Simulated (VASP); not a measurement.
# TbP (Fm-3m) in VASP: single point with PBEsol

Aim: the single point of TbP with PBEsol.

Everything below comes from runs of VASP 6.6.1. Logs are shortened: lines on timing, memory, paths and dates and some standing lists are left out, and cuts for length are marked.

### Step 1. The cell of the first run

It takes space group Fm-3m (No. 225, cubic). Conventional cell: a = 5.872 Å, b = 5.872 Å, c = 5.872 Å, α = 90.00°, β = 90.00°, γ = 90.00°. Tb (site symmetry m-3m) has 6 P at 2.94 Å within 3.9 Å. P (site symmetry m-3m) has 6 Tb at 2.94 Å within 3.9 Å.

### Step 2. Single point, PBEsol, collinear spin, ferromagnetic start

INCAR reads:

```
SYSTEM = TbP
ALGO = Normal ; EDIFF = 1E-6
ENCUT = 600 ; GGA = PS
GGA_COMPAT = .FALSE. ; ISIF = 2
ISMEAR = 1 ; ISPIN = 2
LASPH = .TRUE. ; LCHARG = .FALSE.
LMAXMIX = 6 ; LORBIT = 11
LREAL = .FALSE. ; LWAVE = .FALSE.
MAGMOM = 6 0 ; NBANDS = 23
NELM = 200 ; PREC = Accurate
SIGMA = 0.15
```

KPOINTS reads:

```
k-points
0
G
  9 9 9
  0 0 0
```

POSCAR reads:

```
TbP
1.0
    0.0000000000      2.9358046484      2.9358046484
    2.9358046484      0.0000000000      2.9358046484
    2.9358046484      2.9358046484      0.0000000000
Tb P
1 1
Direct
    0.0000000000      0.0000000000      0.0000000000
    0.5000000000      0.5000000000      0.5000000000
```

Potentials or basis: VASP PAW PBE potentials, release 64 (Tb, P).

On the command line:

```console
cat potpaw_PBE.64/Tb/POTCAR potpaw_PBE.64/P/POTCAR > POTCAR
mpirun -np 1 vasp_std > vasp.out
```

OUTCAR:

```text
SYSTEM = TbP
   EDIFF = 1E-6
   ENCUT = 600
   GGA = PS
   ISIF = 2
   ISMEAR = 1
   ISPIN = 2
   LASPH = .TRUE.
   LORBIT = 11
   LREAL = .FALSE.
   NELM = 200
   PREC = Accurate

 ion  position               nearest neighbor table
   1  0.000  0.000  0.000-   2 2.94   2 2.94   2 2.94   2 2.94   2 2.94   2 2.94
   2  0.500  0.500  0.500-   1 2.94   1 2.94   1 2.94   1 2.94   1 2.94   1 2.94

  LATTYP: Found a face centered cubic cell.
 ALAT       =     5.8716092968

  Lattice vectors:

 A1 = (   0.0000000000,   2.9358046484,   2.9358046484)
 A2 = (   2.9358046484,   0.0000000000,   2.9358046484)
 A3 = (   2.9358046484,   2.9358046484,   0.0000000000)

Analysis of symmetry for initial positions (statically):
=====================================================================
 Subroutine PRICEL returns:
 Original cell was already a primitive cell.

 Routine SETGRP: Setting up the symmetry group for a
 face centered cubic supercell.

 Subroutine GETGRP returns: Found 48 space group operations
 (whereof 48 operations were pure point group operations)
 out of a pool of 48 trial point group operations.

The static configuration has the point symmetry O_h .

Analysis of symmetry for dynamics (positions and initial velocities):
=====================================================================
 Subroutine PRICEL returns:
 Original cell was already a primitive cell.

 Routine SETGRP: Setting up the symmetry group for a
 face centered cubic supercell.

 Subroutine GETGRP returns: Found 48 space group operations
 (whereof 48 operations were pure point group operations)
 out of a pool of 48 trial point group operations.

The dynamic configuration has the point symmetry O_h .

Analysis of structural, dynamic, and magnetic symmetry:
=====================================================================
 Subroutine PRICEL returns:
 Original cell was already a primitive cell.

 Routine SETGRP: Setting up the symmetry group for a
 face centered cubic supercell.

 Subroutine GETGRP returns: Found 48 space group operations
 (whereof 48 operations were pure point group operations)
 out of a pool of 48 trial point group operations.

The overall configuration has the point symmetry O_h .

 Subroutine INISYM returns: Found 48 space group operations
 (whereof 48 operations are pure point group operations),
 and found     1 'primitive' translations

----------------------------------------------------------------------------------------

                                     Primitive cell

  volume of cell :      50.6071

  direct lattice vectors                    reciprocal lattice vectors
     0.000000000  2.935804648  2.935804648    -0.170311059  0.170311059  0.170311059
     2.935804648  0.000000000  2.935804648     0.170311059 -0.170311059  0.170311059
     2.935804648  2.935804648  0.000000000     0.170311059  0.170311059 -0.170311059

  length of vectors
     4.151854750  4.151854750  4.151854750     0.294987408  0.294987408  0.294987408

  position of ions in fractional coordinates (direct lattice)
     0.000000000  0.000000000  0.000000000
     0.500000000  0.500000000  0.500000000

  ion indices of the primitive-cell ions
   primitive index   ion index
                 1           1
                 2           2

----------------------------------------------------------------------------------------

 KPOINTS: k-points

Automatic generation of k-mesh.
 Grid dimensions read from file:
 generate k-points for:    9    9    9

 Generating k-lattice:

  Cartesian coordinates                     Fractional coordinates (reciprocal lattice)
    -0.018923451  0.018923451  0.018923451     0.111111111  0.000000000  0.000000000
     0.018923451 -0.018923451  0.018923451     0.000000000  0.111111111  0.000000000
     0.018923451  0.018923451 -0.018923451     0.000000000  0.000000000  0.111111111

  Length of vectors
     0.032776379  0.032776379  0.032776379

  Shift w.r.t. Gamma in fractional coordinates (k-lattice)
     0.000000000  0.000000000  0.000000000

 Subroutine IBZKPT returns following result:
 ===========================================

 Found     35 irreducible k-points:

 Following reciprocal coordinates:
            Coordinates               Weight
  0.000000  0.000000  0.000000      1.000000
  0.111111  0.000000  0.000000      8.000000
  0.222222  0.000000  0.000000      8.000000
  0.333333  0.000000  0.000000      8.000000
  0.444444  0.000000  0.000000      8.000000
  0.111111  0.111111  0.000000      6.000000
[... 16 lines left out ...]
 -0.333333  0.333333  0.000000     12.000000
  0.444444  0.444444  0.000000      6.000000
 [... further k-points ...]
   k-points           NKPTS =     35   k-points in BZ     NKDIM =     35   number of bands    NBANDS=     23
   number of dos      NEDOS =    301   number of ions     NIONS =      2
   total plane-waves  NPLWV =  46656
   dimension x,y,z NGX =    36 NGY =   36 NGZ =   36
   dimension x,y,z NGXF=    72 NGYF=   72 NGZF=   72
   ions per type =               1   1
   NGX,Y,Z   is equivalent  to a cutoff of  14.41, 14.41, 14.41 a.u.
   NGXF,Y,Z  is equivalent  to a cutoff of  28.83, 28.83, 28.83 a.u.
 SYSTEM =  TbP
   PREC   = accura    normal or accurate (medium, high low for compatibility)
   ISTART =      0    job   : 0-new  1-cont  2-samecut
   ICHARG =      2    charge: 1-file 2-atom 10-const
   ISPIN  =      2    spin polarized calculation?
   LNONCOLLINEAR =      F non collinear calculations
   LSORBIT =      F    spin-orbit coupling
   LASPH  =      T    aspherical Exc in radial PAW
   ENCUT  =  600.0 eV  44.10 Ry    6.64 a.u.   8.29  8.29  8.29*2*pi/ulx,y,z
   NELM   =    200;   NELMIN=  2; NELMDL= -5     # of ELM steps
   EDIFF  = 0.1E-05   stopping-criterion for ELM
   LREAL  =      F    real-space projection
   EDIFFG = 0.1E-04   stopping-criterion for IOM
   NSW    =      0    number of steps for IOM
   IBRION =     -1    ionic relax: 0-MD 1-quasi-New 2-CG
   NFREE  =      0    steps in history (QN), initial steepest desc. (CG)
   ISIF   =      2    stress and relaxation
   ISYM   =      2    0-nonsym 1-usesym 2-fastsym
   POTIM  = 0.5000    time-step for ionic-motion
   TEBEG  =    0.0;   TEEND  =   0.0 temperature during run
   PSTRESS=    0.0 pullay stress
   NELECT =      24.0000    total number of electrons
   NUPDOWN=      -1.0000    fix difference up-down
   EMIN   =  10.00;   EMAX   =-10.00  energy-range for DOS
   EFERMI =   0.00;   METHOD = LEGACY
   ISMEAR =     1;   SIGMA  =   0.15  broadening in eV -4-tet -1-fermi 0-gaus
   EFERMI_NEDOS =   21; number of points for ismear=-14 and -15
   IALGO  =     38    algorithm
   IMIX   =      4    mixing-type and parameters
     AMIX     =   0.40;   BMIX     =  1.00
     AMIX_MAG =   1.60;   BMIX_MAG =  1.00
  volume/ion in A,a.u.               =      25.30       170.76
  Fermi-wavevector in a.u.,A,eV,Ry     =   1.276659  2.412535 22.175552  1.629857
  Thomas-Fermi vector in A             =   2.409302
   LORBIT       =     11    0 simple, 1 ext, 2 COOP (PROOUT), +10 PAW based schemes
   GGA     = PS    functional components
   LHFCALC =     F    Hartree Fock is set to
   AEXX    =    0.0000 exact exchange contribution
   IVDW    =     0    specifies the selected vdW correction
   LEPSILON=     F    determine dielectric tensor
   LRPA    =     F    only Hartree local field effects (RPA)
 spin polarized calculation
 Methfessel and Paxton  Order N= 1 SIGMA  =   0.15
  energy-cutoff  :      600.00
  volume of cell :       50.61
 maximum number of plane-waves:      1707
 NGX is ok and might be reduce to    36
   NGX = 17   NGY = 17   NGZ = 17

 number of electron      24.0000003 magnetization       6.0016867

 Free energy of the ion-electron system (eV)
  ---------------------------------------------------
  ext. energy  EPLUGINS =         0.00000000
  ---------------------------------------------------
  free energy    TOTEN  =       -18.50785658 eV

  energy without entropy =      -18.46876913  energy(sigma->0) =      -18.49482743

 E-fermi :   3.4145     XC(G=0): -10.1803

 val. band max:        3.4129344131   @ k =   0.4444   0.0000   0.0000
 cond. band min:       3.4155323599   @ k =   0.4444   0.2222   0.0000
 fundamental gap:      0.0025979468
 Fermi energy:         3.4144935061

 spin component 1

 k-point     1 :       0.0000    0.0000    0.0000
  band No.  band energies     occupation
      1     -42.7121      1.00000
      2     -19.1432      1.00000
      3     -19.1432      1.00000
      4     -19.1432      1.00000
      5      -6.6828      1.00000
      6      -1.0814      1.00000
[... 15 lines left out ...]
     22      11.6160      0.00000
     23      16.7055      0.00000
[... 575 lines left out ...]
      1     -42.7022      1.00000
      2     -19.2987      1.00000
      3     -19.2055      1.00000
      4     -19.2055      1.00000
      5      -5.7500      1.00000
      6      -1.0372      1.00000
[... 15 lines left out ...]
     22      13.0986      0.00000
     23      14.8501      0.00000

 [... further k-points ...]

 spin component 2

 k-point     1 :       0.0000    0.0000    0.0000
  band No.  band energies     occupation
      1     -40.1196      1.00000
      2     -17.2768      1.00000
      3     -17.2768      1.00000
      4     -17.2768      1.00000
      5      -6.5912      1.00000
      6       2.7811      1.00000
[... 15 lines left out ...]
     22      11.8291      0.00000
     23      17.2898      0.00000
[... 575 lines left out ...]
      1     -40.1065      1.00000
      2     -17.4789      1.00000
      3     -17.3570      1.00000
      4     -17.3570      1.00000
      5      -5.6889      1.00000
      6       1.1379      1.00000
[... 15 lines left out ...]
     22      13.2906      0.00000
     23      15.0093      0.00000

 [... further k-points ...]

------------------------ aborting loop because EDIFF is reached ----------------------------------------

  FORCE on cell =-STRESS in cart. coord.  units (eV):
  Direction    XX          YY          ZZ          XY          YZ          ZX
  --------------------------------------------------------------------------------------
  -------------------------------------------------------------------------------------
  Total       -3.0183147     -3.0183147     -3.0183147      0.0000000      0.0000000     -0.0000000
  in kB      -95.5572496    -95.5572496    -95.5572496      0.0000000      0.0000000     -0.0000000
  external PRESSURE =     -95.5572496 kB  Pullay stress =       0.0000000 kB

 VOLUME and BASIS-vectors are now :
 -----------------------------------------------------------------------------
  energy-cutoff  :      600.00
  volume of cell :       50.61
      direct lattice vectors                 reciprocal lattice vectors
     0.000000000  2.935804648  2.935804648    -0.170311059  0.170311059  0.170311059
     2.935804648  0.000000000  2.935804648     0.170311059 -0.170311059  0.170311059
     2.935804648  2.935804648  0.000000000     0.170311059  0.170311059 -0.170311059

 POSITION                                       TOTAL-FORCE (eV/Angst)
 -----------------------------------------------------------------------------------
      0.00000      0.00000      0.00000        -0.000000      0.000000      0.000000
      2.93580      2.93580      2.93580         0.000000     -0.000000     -0.000000
 -----------------------------------------------------------------------------------
    total drift:                               -0.000000      0.000000      0.000000

  FREE ENERGIE OF THE ION-ELECTRON SYSTEM (eV)
  ---------------------------------------------------
  free  energy   TOTEN  =       -18.5078565827 eV

  energy  without entropy=      -18.4687691292  energy(sigma->0) =      -18.49482743

 total charge

# of ion       s       p       d       f       tot
--------------------------------------------------
    1        2.029   5.632   0.464   8.037  16.162
    2        1.025   1.481   0.000   0.000   2.506
--------------------------------------------------
tot          3.054   7.112   0.464   8.037  18.668

 magnetization (x)

# of ion       s       p       d       f       tot
--------------------------------------------------
    1       -0.004  -0.053   0.057   5.800   5.800
    2       -0.003   0.008   0.000   0.000   0.005
--------------------------------------------------
tot         -0.007  -0.045   0.057   5.800   5.805
```

Run time: 6.5 min. Hardware: 1 thread of Intel Xeon (Emerald Rapids), shared host; peak memory 0.3 GiB.

What came out:

- Free energy: -18.5079 eV
- Pressure: -9.6 GPa
- Band gap on the k mesh: zero (filled and empty bands overlap)
- Net moment: 6.00 μB per cell
- Site moments: Tb +5.80; P +0.01 μB
- Valence electrons inside the program's atomic spheres: Tb 16.16; P 2.51

Caveat: the magnetic or orbital state may not be the lowest; the cell stands under tension; the PAW data sets were made with another functional, which shifts forces and pressure a little; spin-orbit coupling is left out, which moves the levels of the heavy elements; semilocal functionals describe open f shells poorly, which spoils levels, moments and volumes. The state reached can hang on the start; a lower one may exist.
